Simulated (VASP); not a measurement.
# ZnCdO2 (Cmmm) in VASP: notebook, part 2 of 2

VASP 6.6.1. Earlier steps stand in the parts before.

## (4) Relaxation of cell and atoms, PBE

INCAR

```
  PREC = Accurate
  ENCUT = 600
  EDIFF = 1E-7
  ISMEAR = 0
  SIGMA = 0.1
  LREAL = False
  LASPH = True
  NELM = 120
  ALGO = Normal
  ISIF = 3
  LWAVE = False
  LCHARG = False
  GGA = PE
  IBRION = 2
  NSW = 90
  EDIFFG = -0.04
  GGA_COMPAT = False
  NELMIN = 4
```

KPOINTS

```
Automatic mesh
0
Gamma
  4 4 6
```

POSCAR

```
ZnCdO2
1.0
    4.0813087800     -4.0813087800      0.0000000000
    4.0813087800      4.0813087800      0.0000000000
    0.0000000000      0.0000000000      3.4089566800
Zn Cd O
2 2 4
Direct
    0.6819728400      0.6819728400      0.0000000000
    0.3180271600      0.3180271600      0.0000000000
    0.8180271600      0.1819728400      0.5000000000
    0.1819728400      0.8180271600      0.5000000000
    0.8172472300      0.8172472300      0.5000000000
    0.1827527700      0.1827527700      0.5000000000
    0.3172472300      0.6827527700      0.0000000000
    0.6827527700      0.3172472300      0.0000000000
```

Potentials or basis: VASP PAW PBE potentials, release 64 (Zn, Cd, O).

On the command line:

```bash
$ cat potpaw_PBE.64/Zn/POTCAR potpaw_PBE.64/Cd/POTCAR potpaw_PBE.64/O/POTCAR > POTCAR
$ mpirun -np 1 vasp_std > vasp.out
```

OUTCAR:

```text
PREC = Accurate
   ENCUT = 600
   EDIFF = 1E-7
   ISMEAR = 0
   LREAL = False
   LASPH = True
   NELM = 120
   ISIF = 3
   GGA = PE
   IBRION = 2
   NSW = 90
   EDIFFG = -0.04
   NELMIN = 4

 ion  position               nearest neighbor table
   1  0.682  0.682  0.000-   5 2.03   5 2.03   8 2.11   7 2.11   2 2.97
   2  0.318  0.318  0.000-   6 2.03   6 2.03   8 2.11   7 2.11   1 2.97
   3  0.818  0.182  0.500-   8 2.03   8 2.03   5 2.11   6 2.11   4 2.97
   4  0.182  0.818  0.500-   7 2.03   7 2.03   5 2.11   6 2.11   3 2.97
   5  0.817  0.817  0.500-   1 2.03   1 2.03   4 2.11   3 2.11
   6  0.183  0.183  0.500-   2 2.03   2 2.03   4 2.11   3 2.11
   7  0.317  0.683  0.000-   4 2.03   4 2.03   1 2.11   2 2.11
   8  0.683  0.317  0.000-   3 2.03   3 2.03   1 2.11   2 2.11

  LATTYP: Found a simple tetragonal cell.
 ALAT       =     5.7718422289
 C/A-ratio  =     0.5906184793

  Lattice vectors:

 A1 = (   4.0813087800,  -4.0813087800,   0.0000000000)
 A2 = (   4.0813087800,   4.0813087800,   0.0000000000)
 A3 = (   0.0000000000,   0.0000000000,   3.4089566800)

Analysis of symmetry for initial positions (statically):
=====================================================================
 Subroutine PRICEL returns:
 Original cell was already a primitive cell.

 Routine SETGRP: Setting up the symmetry group for a
 simple tetragonal supercell.

 Subroutine GETGRP returns: Found  8 space group operations
 (whereof  8 operations were pure point group operations)
 out of a pool of 16 trial point group operations.

The static configuration has the point symmetry D_2h.

Analysis of symmetry for dynamics (positions and initial velocities):
=====================================================================
 Subroutine PRICEL returns:
 Original cell was already a primitive cell.

 Routine SETGRP: Setting up the symmetry group for a
 simple tetragonal supercell.

 Subroutine GETGRP returns: Found  8 space group operations
 (whereof  8 operations were pure point group operations)
 out of a pool of 16 trial point group operations.

The dynamic configuration has the point symmetry D_2h.

 Subroutine INISYM returns: Found  8 space group operations
 (whereof  8 operations are pure point group operations),
 and found     1 'primitive' translations

----------------------------------------------------------------------------------------

                                     Primitive cell

  volume of cell :     113.5665

  direct lattice vectors                    reciprocal lattice vectors
     4.081308780 -4.081308780  0.000000000     0.122509721 -0.122509721  0.000000000
     4.081308780  4.081308780  0.000000000     0.122509721  0.122509721  0.000000000
     0.000000000  0.000000000  3.408956680     0.000000000  0.000000000  0.293344883

  length of vectors
     5.771842229  5.771842229  3.408956680     0.173254909  0.173254909  0.293344883

  position of ions in fractional coordinates (direct lattice)
     0.681972840  0.681972840  0.000000000
     0.318027160  0.318027160  0.000000000
     0.818027160  0.181972840  0.500000000
     0.181972840  0.818027160  0.500000000
     0.817247230  0.817247230  0.500000000
     0.182752770  0.182752770  0.500000000
     0.317247230  0.682752770  0.000000000
     0.682752770  0.317247230  0.000000000
[... 26 lines left out ...]

  Length of vectors
     0.043313727  0.043313727  0.048890814

  Shift w.r.t. Gamma in fractional coordinates (k-lattice)
     0.000000000  0.000000000  0.000000000

 Subroutine IBZKPT returns following result:
 ===========================================

 Found     28 irreducible k-points:

 Following reciprocal coordinates:
            Coordinates               Weight
  0.000000  0.000000  0.000000      1.000000
  0.250000  0.000000  0.000000      4.000000
  0.500000  0.000000  0.000000      2.000000
  0.250000  0.250000  0.000000      2.000000
 -0.250000  0.250000  0.000000      2.000000
  0.500000  0.250000  0.000000      4.000000
[... 16 lines left out ...]
  0.250000  0.000000  0.500000      4.000000
  0.500000  0.000000  0.500000      2.000000
 [... further k-points ...]
   k-points           NKPTS =     28   k-points in BZ     NKDIM =     28   number of bands    NBANDS=     43
   number of dos      NEDOS =    301   number of ions     NIONS =      8
   total plane-waves  NPLWV =  64512
   dimension x,y,z NGX =    48 NGY =   48 NGZ =   28
   dimension x,y,z NGXF=    96 NGYF=   96 NGZF=   56
   ions per type =               2   2   4
   NGX,Y,Z   is equivalent  to a cutoff of  13.83, 13.83, 13.65 a.u.
   NGXF,Y,Z  is equivalent  to a cutoff of  27.65, 27.65, 27.31 a.u.
 SYSTEM =  unknown system
   PREC   = accura    normal or accurate (medium, high low for compatibility)
   ISTART =      0    job   : 0-new  1-cont  2-samecut
   ICHARG =      2    charge: 1-file 2-atom 10-const
   ISPIN  =      1    spin polarized calculation?
   LNONCOLLINEAR =      F non collinear calculations
   LSORBIT =      F    spin-orbit coupling
   LASPH  =      T    aspherical Exc in radial PAW
   ENCUT  =  600.0 eV  44.10 Ry    6.64 a.u.  11.53 11.53  6.81*2*pi/ulx,y,z
   NELM   =    120;   NELMIN=  4; NELMDL= -5     # of ELM steps
   EDIFF  = 0.1E-06   stopping-criterion for ELM
   LREAL  =      F    real-space projection
   EDIFFG = -.4E-01   stopping-criterion for IOM
   NSW    =     90    number of steps for IOM
   IBRION =      2    ionic relax: 0-MD 1-quasi-New 2-CG
   NFREE  =      1    steps in history (QN), initial steepest desc. (CG)
   ISIF   =      3    stress and relaxation
   ISYM   =      2    0-nonsym 1-usesym 2-fastsym
   POTIM  = 0.5000    time-step for ionic-motion
   TEBEG  =    0.0;   TEEND  =   0.0 temperature during run
   PSTRESS=    0.0 pullay stress
   NELECT =      72.0000    total number of electrons
   NUPDOWN=      -1.0000    fix difference up-down
   EMIN   =  10.00;   EMAX   =-10.00  energy-range for DOS
   EFERMI =   0.00;   METHOD = LEGACY
   ISMEAR =     0;   SIGMA  =   0.10  broadening in eV -4-tet -1-fermi 0-gaus
   EFERMI_NEDOS =   21; number of points for ismear=-14 and -15
   IALGO  =     38    algorithm
   IMIX   =      4    mixing-type and parameters
     AMIX     =   0.40;   BMIX     =  1.00
     AMIX_MAG =   1.60;   BMIX_MAG =  1.00
  volume/ion in A,a.u.               =      14.20        95.80
  Fermi-wavevector in a.u.,A,eV,Ry     =   1.406378  2.657670 26.910968  1.977900
  Thomas-Fermi vector in A             =   2.528745
   LORBIT       =      0    0 simple, 1 ext, 2 COOP (PROOUT), +10 PAW based schemes
   GGA     = PE    functional components
   LHFCALC =     F    Hartree Fock is set to
   AEXX    =    0.0000 exact exchange contribution
   IVDW    =     0    specifies the selected vdW correction
   LEPSILON=     F    determine dielectric tensor
   LRPA    =     F    only Hartree local field effects (RPA)
 conjugate gradient relaxation of ions
 non-spin polarized calculation
 Gauss-broadening in eV      SIGMA  =   0.10
  energy-cutoff  :      600.00
  volume of cell :      113.57
 maximum number of plane-waves:      3833
 NGX is ok and might be reduce to    48
   NGX = 23   NGY = 23   NGZ = 13

--------------------------------------- Ionic step        1  -------------------------------------------

 number of electron      72.0000012 magnetization

 Free energy of the ion-electron system (eV)
  ---------------------------------------------------
  ext. energy  EPLUGINS =         0.00000000
  ---------------------------------------------------
  free energy    TOTEN  =       -31.73203257 eV

  energy without entropy =      -31.73089650  energy(sigma->0) =      -31.73146453

------------------------ aborting loop because EDIFF is reached ----------------------------------------

  FORCE on cell =-STRESS in cart. coord.  units (eV):
  Direction    XX          YY          ZZ          XY          YZ          ZX
  --------------------------------------------------------------------------------------
  -------------------------------------------------------------------------------------
  Total        3.8869920     12.5528551     10.2650087      0.0000000      0.0000000      0.0000000
  in kB       54.8370203    177.0935370    144.8169913      0.0000000      0.0000000      0.0000000
  external PRESSURE =     125.5825162 kB  Pullay stress =       0.0000000 kB
[... 2334 lines left out ...]
     42       7.6422      0.00000
     43       8.2144      0.00000

 [... further k-points ...]

[... ionic steps 4 to 7 ...]

--------------------------------------- Ionic step        8  -------------------------------------------

 number of electron      71.9999997 magnetization

------------------------ aborting loop because EDIFF is reached ----------------------------------------
[... 79 lines left out ...]
--------------------------------------- Ionic step       10  -------------------------------------------

 number of electron      71.9999998 magnetization

 Free energy of the ion-electron system (eV)
  ---------------------------------------------------
  ext. energy  EPLUGINS =         0.00000000
  ---------------------------------------------------
  free energy    TOTEN  =       -33.01307376 eV

  energy without entropy =      -33.01193823  energy(sigma->0) =      -33.01250600

 E-fermi :   0.3725     XC(G=0): -10.0217

 val. band max:        0.3106528074   @ k =   0.0000   0.0000   0.0000
 cond. band min:       0.4182394075   @ k =   0.0000   0.0000   0.0000
 fundamental gap:      0.1075866001
 Fermi energy:         0.3725051602
[... 1139 lines left out ...]
  FREE ENERGIE OF THE ION-ELECTRON SYSTEM (eV)
  ---------------------------------------------------
  free  energy   TOTEN  =       -33.0130737611 eV

  energy  without entropy=      -33.0119382348  energy(sigma->0) =      -33.01250600

 reached required accuracy - stopping structural energy minimisation
```

Wall time 32 min (1 thread of Oxide Virtual Turin-like, shared host); peak memory 0.32 GiB.

Results:

* Free energy: -33.0131 eV
* Relaxed volume: 15.25 Å³/atom
* Relaxed cell: a = 5.971 Å, b = 5.971 Å, c = 3.438 Å, α = 90.00°, β = 90.00°, γ = 95.60°
* Space group after relaxing (to 0.1 Å): Cmmm (No. 65)
* Energy gained by relaxing: 160.1 meV/atom
* Ionic steps: 10
* Pressure after relaxing: 0.1 GPa
* Largest force after relaxing: 0.040 eV/Å
* Band gap on the k mesh: 0.11 eV

Forces on the atoms (eV/Å):
```
Zn   0.016  0.000  0.000
Zn  -0.016  0.000  0.000
Cd   0.000  0.006  0.000
Cd   0.000 -0.006  0.000
O    0.027  0.000  0.000
O   -0.027  0.000  0.000
O    0.000 -0.040  0.000
O    0.000  0.040  0.000
```

Stress tensor (GPa, compression positive):
```
 0.26  0.00  0.00
 0.00 -0.03  0.00
 0.00  0.00 -0.08
```

The path:
| step | energy change (eV) | largest force (eV/Å) | pressure (GPa) | volume (Å³) |
| --- | --- | --- | --- | --- |
| 1 | 0.0000 | 3.0453 | 12.56 | 113.57 |
| 2 | -0.9620 | 0.3383 | -7.29 | 132.77 |
| 3 | -1.1018 | 0.6762 | -3.53 | 126.93 |
| 4 | -1.2522 | 0.0918 | -0.42 | 122.56 |
| 5 | -1.2570 | 0.1059 | 0.33 | 121.68 |
| 6 | -1.2674 | 0.1537 | 0.07 | 121.96 |
| 7 | -1.2736 | 0.2277 | -0.30 | 122.38 |
| 8 | -1.2797 | 0.0971 | -0.03 | 122.05 |
| 9 | -1.2799 | 0.0658 | 0.03 | 121.98 |
| 10 | -1.2810 | 0.0399 | 0.05 | 122.00 |

Final structure:
```xyz
8
Lattice="4.0112 -4.4234 0.0000 4.0112 4.4234 0.0000 0.0000 0.0000 3.4379" Properties=species:S:1:pos:R:3 pbc="T T T"
Zn    5.4342    0.0000    0.0000
Zn    2.5881    0.0000    0.0000
Cd    4.0112   -2.7858    1.7190
Cd    4.0112    2.7858    1.7190
O     6.4508    0.0000    1.7190
O     1.5716    0.0000    1.7190
O     4.0112    1.4430    0.0000
O     4.0112   -1.4430    0.0000
```

Levels at points of the mesh, in eV from the valence-band top:
| k point | band 32 | band 33 | band 34 | band 35 | band 36 | band 37 | band 38 | band 39 | band 40 | band 41 |
| --- | --- | --- | --- | --- | --- | --- | --- | --- | --- | --- |
| (0.00, 0.00, 0.00) | -0.56 | -0.39 | -0.36 | -0.09 | 0.00 | 0.11 | 4.06 | 4.58 | 6.17 | 6.45 |
| (0.50, 0.00, 0.00) | -1.24 | -0.51 | -0.50 | -0.41 | -0.27 | 2.25 | 2.50 | 4.97 | 5.49 | 7.20 |
| (0.50, 0.50, 0.00) | -0.94 | -0.91 | -0.66 | -0.57 | -0.56 | 2.78 | 3.64 | 3.85 | 4.12 | 7.46 |
| (0.00, 0.00, 0.50) | -1.54 | -1.48 | -1.38 | -1.32 | -1.03 | 4.57 | 4.90 | 6.61 | 7.34 | 7.34 |
| (0.50, 0.00, 0.50) | -1.47 | -1.41 | -1.25 | -0.97 | -0.85 | 4.73 | 5.18 | 5.54 | 5.88 | 7.14 |
| (0.50, 0.50, 0.50) | -1.28 | -1.26 | -1.14 | -1.07 | -1.05 | 4.76 | 5.05 | 5.10 | 5.26 | 6.01 |

Caveat: semilocal functionals underestimate gaps, and a narrow one can read as zero.

## (5) The runs side by side

```tsv
task	cell	gap on the mesh (eV)	pressure (GPa)	largest force (eV/Å)
single point	a = 5.772, b = 5.772, c = 3.409 Å, 8 atoms, atomic positions A	0.09	12.6	3.05
single point	a = 5.962, b = 5.962, c = 3.421 Å, angles 90.0, 90.0, 95.1°, 8 atoms, atomic positions B	0.10	0.9	0.05
relaxation of cell and atoms	relaxed from a = 5.772, b = 5.772, c = 3.409 Å, 8 atoms, atomic positions A	0.11	0.1	0.04
```

Alike in all rows: level PBE; potentials or basis VASP PAW PBE potentials, release 64 (Zn, Cd, O); no spin polarisation; k mesh 4 × 4 × 6; cutoff (eV) 600; smearing gaussian 0.1 eV.

Caveats: semilocal functionals underestimate gaps, and a narrow one can read as zero; the stress differs along the axes, from 5 to 18 GPa (at least some runs); forces of over 1 eV/Å act on the atoms, so gaps and moduli don't describe the material at rest (at least some runs).

Absolute energies hang on the potentials; compare differences alone.
